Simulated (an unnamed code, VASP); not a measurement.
# GaN in two plane-wave programs, part 2 of 2

Aim: how closely do two programs agree when they are given the same cell, functional and k mesh? The cell is taken from a series of runs on this material, whose earlier steps may have relaxed, scaled, displaced or heated it; both programs get it as it stands.

VASP 6.6.1 and the unnamed code.

So far: Starting point; VASP: zone-centre phonons, PBE.

## Step 3: unnamed code: zone-centre phonons, PBE

Level of this step: the unnamed code beside VASP: Kohn-Sham DFT, plane waves, PBE (unnamed code).

The unnamed code runs on its PAW soft_1 files.

The same cell, functional and mesh now go to the unnamed code, which takes its cutoff from its data sets.

input.yaml reads:

```yaml
crystal:
  lattice:
    - [-0.0631070142, 2.2795395191, 2.2795395191]
    - [2.2795395191, -0.0631070142, 2.2795395191]
    - [2.2795395191, 2.2795395191, -0.0631070142]
  atoms:
    - { symbol: "N", position: [0.2516643167, 0.2516643167, 0.2516643167] }
    - { symbol: Ga, position: [-0.0016643167, -0.0016643167, -0.0016643167] }
kpoints:
  mp_grid: { grid: [16, 16, 16] }
hamiltonian:
  xc: pbe
  pseudopotentials: { kind: paw, paw: { folder: soft_1 } }
scf:
  occupations: { method: fixed }
output:
  eigenvalues: true
phonons:
  method: dfpt
  dielectric: true
  rigid_motions: translations
```

Started as:

```console
dft run input.yaml --threads 4 --pin off --max-ram 10240MiB --backend cpu --events-out ev --progress --plain --runs-dir out
```

Numbers of over 12 decimals in the logs are rounded to 6 here.

The log of the run:

```text
Engine: dft, aarch64-unknown-linux-gnu
Pseudopotentials: kind: paw
Pseudopotential: N, paw, valence charge 5, recommended cutoff 420 eV (normal), soft_1/N.paw
Pseudopotential: Ga, paw, valence charge 13, recommended cutoff 420 eV (normal), soft_1/Ga.paw
Functional definition: PBE
  parameter kappa = 0.804
  parameter beta = 0.066725
  exchange = pbe_x(kappa = kappa, mu = beta*pi^2/3)
  correlation = pbe_c(beta = beta)
Crystal: 2 atoms, lattice volume = 24.674 Å³
Basis set: ecut = 420 eV, 501 PW (Γ), exchange–correlation on 48×48×48 points (8 copies of the dense FFT grid, shifted against one another)
Bands: 13, of which v1, the nominal top of the filled ones, is band 9 counted from 1 (8 counted from 0)
Symmetry: 6 space group operations
k-points: 1098 of 4096 (irreducible under 2 space group operations, time reversal used)
Non-local potential: N, projectors of the file, l = 0: 2, l = 1: 2, l = 2: 1
Non-local potential: Ga, projectors of the file, l = 0: 2, l = 1: 2, l = 2: 3, l = 3: 1
PAW form: soft (Blöchl's): semilocal exchange-correlation on the pseudo side does not see the compensation charge
PAW one-centre angular grid: N, 110 points (default); XC on 64 Gauss nodes
PAW one-centre angular grid: Ga, 590 points (default); XC on 64 Gauss nodes
Initial density: superposition of atomic densities (chi_scale 0.1, normalization cell, long waves kept (reshape's long-wave potential 0.00 eV rms))
Initial wavefunctions: pseudopotential atomic-orbital guess
Functional: x = pbe(κ = 0.804, μ = 0.219515), c = pbe(β = 0.066725)
SCF iter   1: F=—  HF=-4168.445761 eV  |F-HF|=—  |Δ(HF+E_count)|=         —  Δρ=1.02e-1  dr2=2.22e0  ethr=3.10e-3  ⟨swp⟩=4.0  Hψ=63234  notcnv=0  defer=2030
preconditioner: auto → none  [insulator: Δε(μ)=1.886 eV  Ē_g=18.552 eV  n_scr=8 (ndim 8)  ℏωp=31.7 eV  f_vac=0.000  ε∞_Penn≈3.9]
SCF iter   2: F=—  HF=-4168.000020 eV  |F-HF|=—  |Δ(HF+E_count)|=   4.46e-1  Δρ=5.94e-2  dr2=5.62e-1  ethr=3.10e-3  ⟨swp⟩=2.0  Hψ=33333  notcnv=0  defer=525
SCF iter   3: F=—  HF=-4167.870828 eV  |F-HF|=—  |Δ(HF+E_count)|=   1.29e-1  Δρ=1.98e-2  dr2=5.12e-2  ethr=3.10e-3  ⟨swp⟩=2.0  Hψ=19952  notcnv=0  defer=2188
SCF iter   4: F=—  HF=-4167.864891 eV  |F-HF|=—  |Δ(HF+E_count)|=   5.94e-3  Δρ=7.47e-3  dr2=6.17e-3  ethr=2.84e-4  ⟨swp⟩=2.7  Hψ=28983  notcnv=0  defer=2194
SCF iter   5: F=—  HF=-4167.862603 eV  |F-HF|=—  |Δ(HF+E_count)|=   2.29e-3  Δρ=8.07e-4  dr2=7.95e-5  ethr=3.43e-5  ⟨swp⟩=2.0  Hψ=26325  notcnv=0  defer=2194
SCF iter   6: F=—  HF=-4167.862652 eV  |F-HF|=—  |Δ(HF+E_count)|=   4.90e-5  Δρ=2.12e-4  dr2=6.61e-6  ethr=4.42e-7  ⟨swp⟩=2.0  Hψ=25795  notcnv=0  defer=2194
SCF iter   7: F=—  HF=-4167.862652 eV  |F-HF|=—  |Δ(HF+E_count)|=   7.62e-8  Δρ=1.29e-5  dr2=1.95e-8  ethr=3.67e-8  ⟨swp⟩=2.0  Hψ=17048  notcnv=0  defer=3
SCF iter   8: F=—  HF=-4167.862652 eV  |F-HF|=—  |Δ(HF+E_count)|=   2.19e-8  Δρ=2.14e-6  dr2=9.04e-10  ethr=1.08e-10  ⟨swp⟩=2.0  Hψ=24124  notcnv=0
SCF iter   9: F=-4167.862652 eV  HF=-4167.862652 eV  |F-HF|=3.64e-12  |Δ(HF+E_count)|=  2.87e-10  Δρ=2.84e-7  dr2=1.53e-11  ethr=1.00e-12  ⟨swp⟩=6.0  Hψ=62775  notcnv=0
SCF 1 converged in 9 iterations: F = -4167.862652 eV  dr2 = 1.53e-11
  greatest PAW one-centre occupation: 0.995 electrons in one spin orbital (limit 2), on the Ga atom at site 1 (counted from 0), in its partial waves of l = 2
NSCF: frozen V_eff on 5 k-points
DFPT response loops at Γ: preconditioner auto → none (the input reference at scf.mixing.eps_inf says where Resta's filter doesn't serve); β = 0.50; Broyden in place of MSR1
── the response to a field inside a basis, on 16×16×16 k-points: an SCF that follows is theirs, and a resumed run solves both again ──
Bands: 10, of which v1, the nominal top of the filled ones, is band 9 counted from 1 (8 counted from 0)
k-points: 408 of 4096 (time reversal used)
Initial density: handed on by an earlier stage of this run
Initial wavefunctions: pseudopotential atomic-orbital guess (no wavefunctions were taken with the density)
Eigensolver: Dense (408 Hₖ)
SCF iter   1: F=—  HF=-4167.863405 eV  |F-HF|=—  |Δ(HF+E_count)|=         —  Δρ=3.88e-4  dr2=1.10e-5  ethr=1.00e-1
preconditioner: auto → none  [insulator: Δε(μ)=1.281 eV  Ē_g=14.759 eV  n_scr=8 (ndim 8)  ℏωp=31.7 eV  f_vac=0.004  ε∞_Penn≈5.6]
SCF iter   2: F=—  HF=-4167.863407 eV  |F-HF|=—  |Δ(HF+E_count)|=   1.59e-6  Δρ=2.60e-4  dr2=6.17e-6  ethr=6.09e-8
SCF iter   3: F=—  HF=-4167.863409 eV  |F-HF|=—  |Δ(HF+E_count)|=   2.83e-6  Δρ=8.77e-5  dr2=1.99e-6  ethr=3.43e-8
SCF iter   4: F=-4167.863408 eV  HF=-4167.863408 eV  |F-HF|=5.31e-8  |Δ(HF+E_count)|=   1.28e-6  Δρ=2.01e-5  dr2=7.95e-8  ethr=1.11e-8
SCF 1 converged in 4 iterations: F = -4167.863408 eV  dr2 = 7.95e-8
DFPT response loops at Γ: mixed as the last ones told, above
WARN: field response: ε∞ stands inside a basis, on 16×16×16 points; the force constants stand on the 16×16×16 k-mesh, whose period is 13.15 times the interband length at k = (0.0000, 0.0000, 0.0000), direct gap 1.065 eV, under 14: take them and everything formed from them as unconverged, and compare with a denser kpoints.mp_grid
SCF converged after 9 iterations
Free energy (F): -4167.862652 eV
Harris-Foulkes:  -4167.862652 eV  (|F-HF|=3.64e-12)
Internal energy: -4167.862652 eV  (E = F + TS)
E sigma→0 (E₀):  -4167.862652 eV
Fermi energy:    8.680188 eV
--- Per-component energies (eV) ---
  E_band       = -23.551901
  E_kinetic    = 237.847121
  E_local      = -1473.005389  (includes V_loc(G=0)·N_el)
  E_nonlocal   = -54.990779
  E_hartree    = 915.817968
  E_xc         = -121.320264
  E_vxc        = -129.595507  (∫ρ·V_xc dr)
  E_paw        = -2124.119098  (= ΣΔE_a)
  E_vpaw       = -435.443923  (= ΣTr[D̂ρ^β])
  E_aug_tail   = 0.000649  (compensation charges beyond the density's cutoff)
  E_ewald      = -1548.092861
  E_smearing   = -0.000000  (= −TS)
  E_closure    = 0.000000  (closes the sum)
  Σ components = -4167.862652   (vs F -4167.862652, Δ=0.00e0)
--- Band table (eV; the first three rows and the last of 1098) ---
  k-point 0: bands = [... 5 lower, -4.6520, 8.4743, 8.4743, 8.6802, 9.7455, 18.1132, 18.1132, 19.0161]
  k-point 1: bands = [... 5 lower, -4.6521, 7.9199, 8.4380, 8.6245, 10.2338, 17.9546, 18.1831, 19.0253]
  k-point 2: bands = [... 5 lower, -4.6517, 6.9297, 8.3377, 8.5160, 10.9766, 17.5536, 18.3633, 19.0983]
  k-point 1097: bands = [... 5 lower, -3.2168, 2.1185, 7.4990, 7.4990, 12.3307, 17.0378, 18.1221, 18.1221]
--- Phonons (Γ-DFPT): 2 representative perturbations + reference, on 1098 of 4096 k-points (Σ response iterations 6) ---
  k mesh reduced under 2 symmetry operations, with k and −k counted as one. Each operation leaves every solved perturbation unchanged. A smaller set is not considered because the run solves the response to a homogeneous field
  ASR residual: 1.194e-4 → 0.000e0 eV/Å²; symmetrization residual: 1.200e-6 eV/Å²
  ASR residual per site (eV/Å²): 1.19e-4 7.18e-5
  Γ frequencies (cm⁻¹): 0.00 0.00 0.00 466.81 466.81 505.35
  ε∞ (high-frequency dielectric tensor):
        6.591242    -0.113628    -0.113628
       -0.113628     6.591242    -0.113628
       -0.113628    -0.113628     6.591242
  ε⁰ (static dielectric tensor: ions relaxed, cell fixed):
       12.098795    -0.516905    -0.516905
       -0.516905    12.098795    -0.516905
       -0.516905    -0.516905    12.098795
  ε⁰ − ε∞ (ionic part):
        5.507552    -0.403277    -0.403277
       -0.403277     5.507552    -0.403277
       -0.403277    -0.403277     5.507552
  softest optical mode at Γ: 466.81 cm⁻¹; the repairs (sum rule, projections) moved no ω² at Γ by more than (1.59 cm⁻¹)²
  Born effective charges Z* (e; rows j = field, columns β = displacement):
    site 0:
        -2.71307    0.03163    0.03163
         0.03163   -2.71307    0.03163
         0.03163    0.03163   -2.71307
    site 1:
         2.71307   -0.03163   -0.03163
        -0.03163    2.71307   -0.03163
        -0.03163   -0.03163    2.71307
  Z* charge neutrality: 4.925e-4 e pre-enforcement
  solved inside a basis spanned on kpoints, on 16×16×16 k-points, its susceptibility summed on 20×20×20: ε∞ is read to err by 2.9e-2, Z* by 2.0e-2 e (field_mesh: kpoints solves on kpoints); Z* is corrected for what the basis lacks
  optical modes at Γ without the LO–TO term, one row a degenerate level:
      ω (cm⁻¹)  modes    IR ((D/Å)²/amu)
        466.81      2            29.8018
        505.35      1            13.8884
  optical modes at Γ + LO–TO along q̂ = [1.0000, 0.0000, 0.0000]:
      ω (cm⁻¹)  modes    IR ((D/Å)²/amu)
        466.81      1            14.9009
        491.70      1            14.3048
        650.01      1            14.4846
  optical modes at Γ + LO–TO along q̂ = [0.0000, 1.0000, 0.0000]:
      ω (cm⁻¹)  modes    IR ((D/Å)²/amu)
        466.81      1            14.9009
        491.70      1            14.3048
        650.01      1            14.4846
  optical modes at Γ + LO–TO along q̂ = [0.0000, 0.0000, 1.0000]:
      ω (cm⁻¹)  modes    IR ((D/Å)²/amu)
        466.81      1            14.9009
        491.70      1            14.3048
        650.01      1            14.4846
```

It took 52 s on 4 threads of Arm Neoverse V2, shared host; peak memory 1.5 GiB.

## Step 4: Side by side

Known differences besides the potentials themselves: fixed occupations in the unnamed code, narrow Gaussian smearing in VASP; VASP's response is taken on the typed mesh, the unnamed code refines its own for the field response alone; the cutoff is 420 eV in the unnamed code and 600 eV in VASP; VASP's log repeats an internal error in its field response. Total energies have different zeros and are not compared.

The two programs side by side:

| quantity | unnamed code | VASP | difference |
| --- | --- | --- | --- |
| ε∞ xx | 6.59 | 6.59 | +0.02 % |
| ε∞ yy | 6.59 | 6.59 | +0.02 % |
| ε∞ zz | 6.59 | 6.59 | +0.02 % |
| Born charge of N1 (mean of the diagonal) (e) | -2.71 | -2.71 | 0.00 |
| Born charge of Ga2 (mean of the diagonal) (e) | 2.71 | 2.71 | 0.00 |
| optical mode 1 to 2 (cm⁻¹) | 466.8 | 464.4 | +0.51 % |
| optical mode 3 (cm⁻¹) | 505.4 | 502.5 | +0.56 % |

Modes are paired by rising frequency, not by their patterns, so a pair may set unlike modes beside each other; they are those without the splitting of longitudinal modes.

## Step 5: Results

* r.m.s. difference of the optical zone-centre modes, each program's sorted by frequency (zone-centre phonons, PBE): 2.5 cm⁻¹
* difference in optical mode 3 (zone-centre phonons, PBE): +0.6 %

In words: The r.m.s. difference of the optical zone-centre modes, each program's sorted by frequency is 2.5 cm⁻¹ (zone-centre phonons, PBE). Among the rows given in per cent, the largest difference of the zone-centre phonons, PBE pair is in optical mode 3, +0.6 %. Such differences can come from data sets, numerical settings and the points named under the comparisons, not from the functional's error against experiment.

[Lines on the potential files, build, host, timing and source positions are cut from VASP's logs without a mark.]

[Logs are printed without paths, hosts, clocks, repeated set-up lines and the standing remarks that a program may print on its own settings, such as how far it seeks lower states.]

[Hosts, paths, dates, database ids (printed as entryN), source tags and the programs' standing remarks are cut or masked in the printed files.]

[VASP runs that did not converge can be left out without a line of their own.]
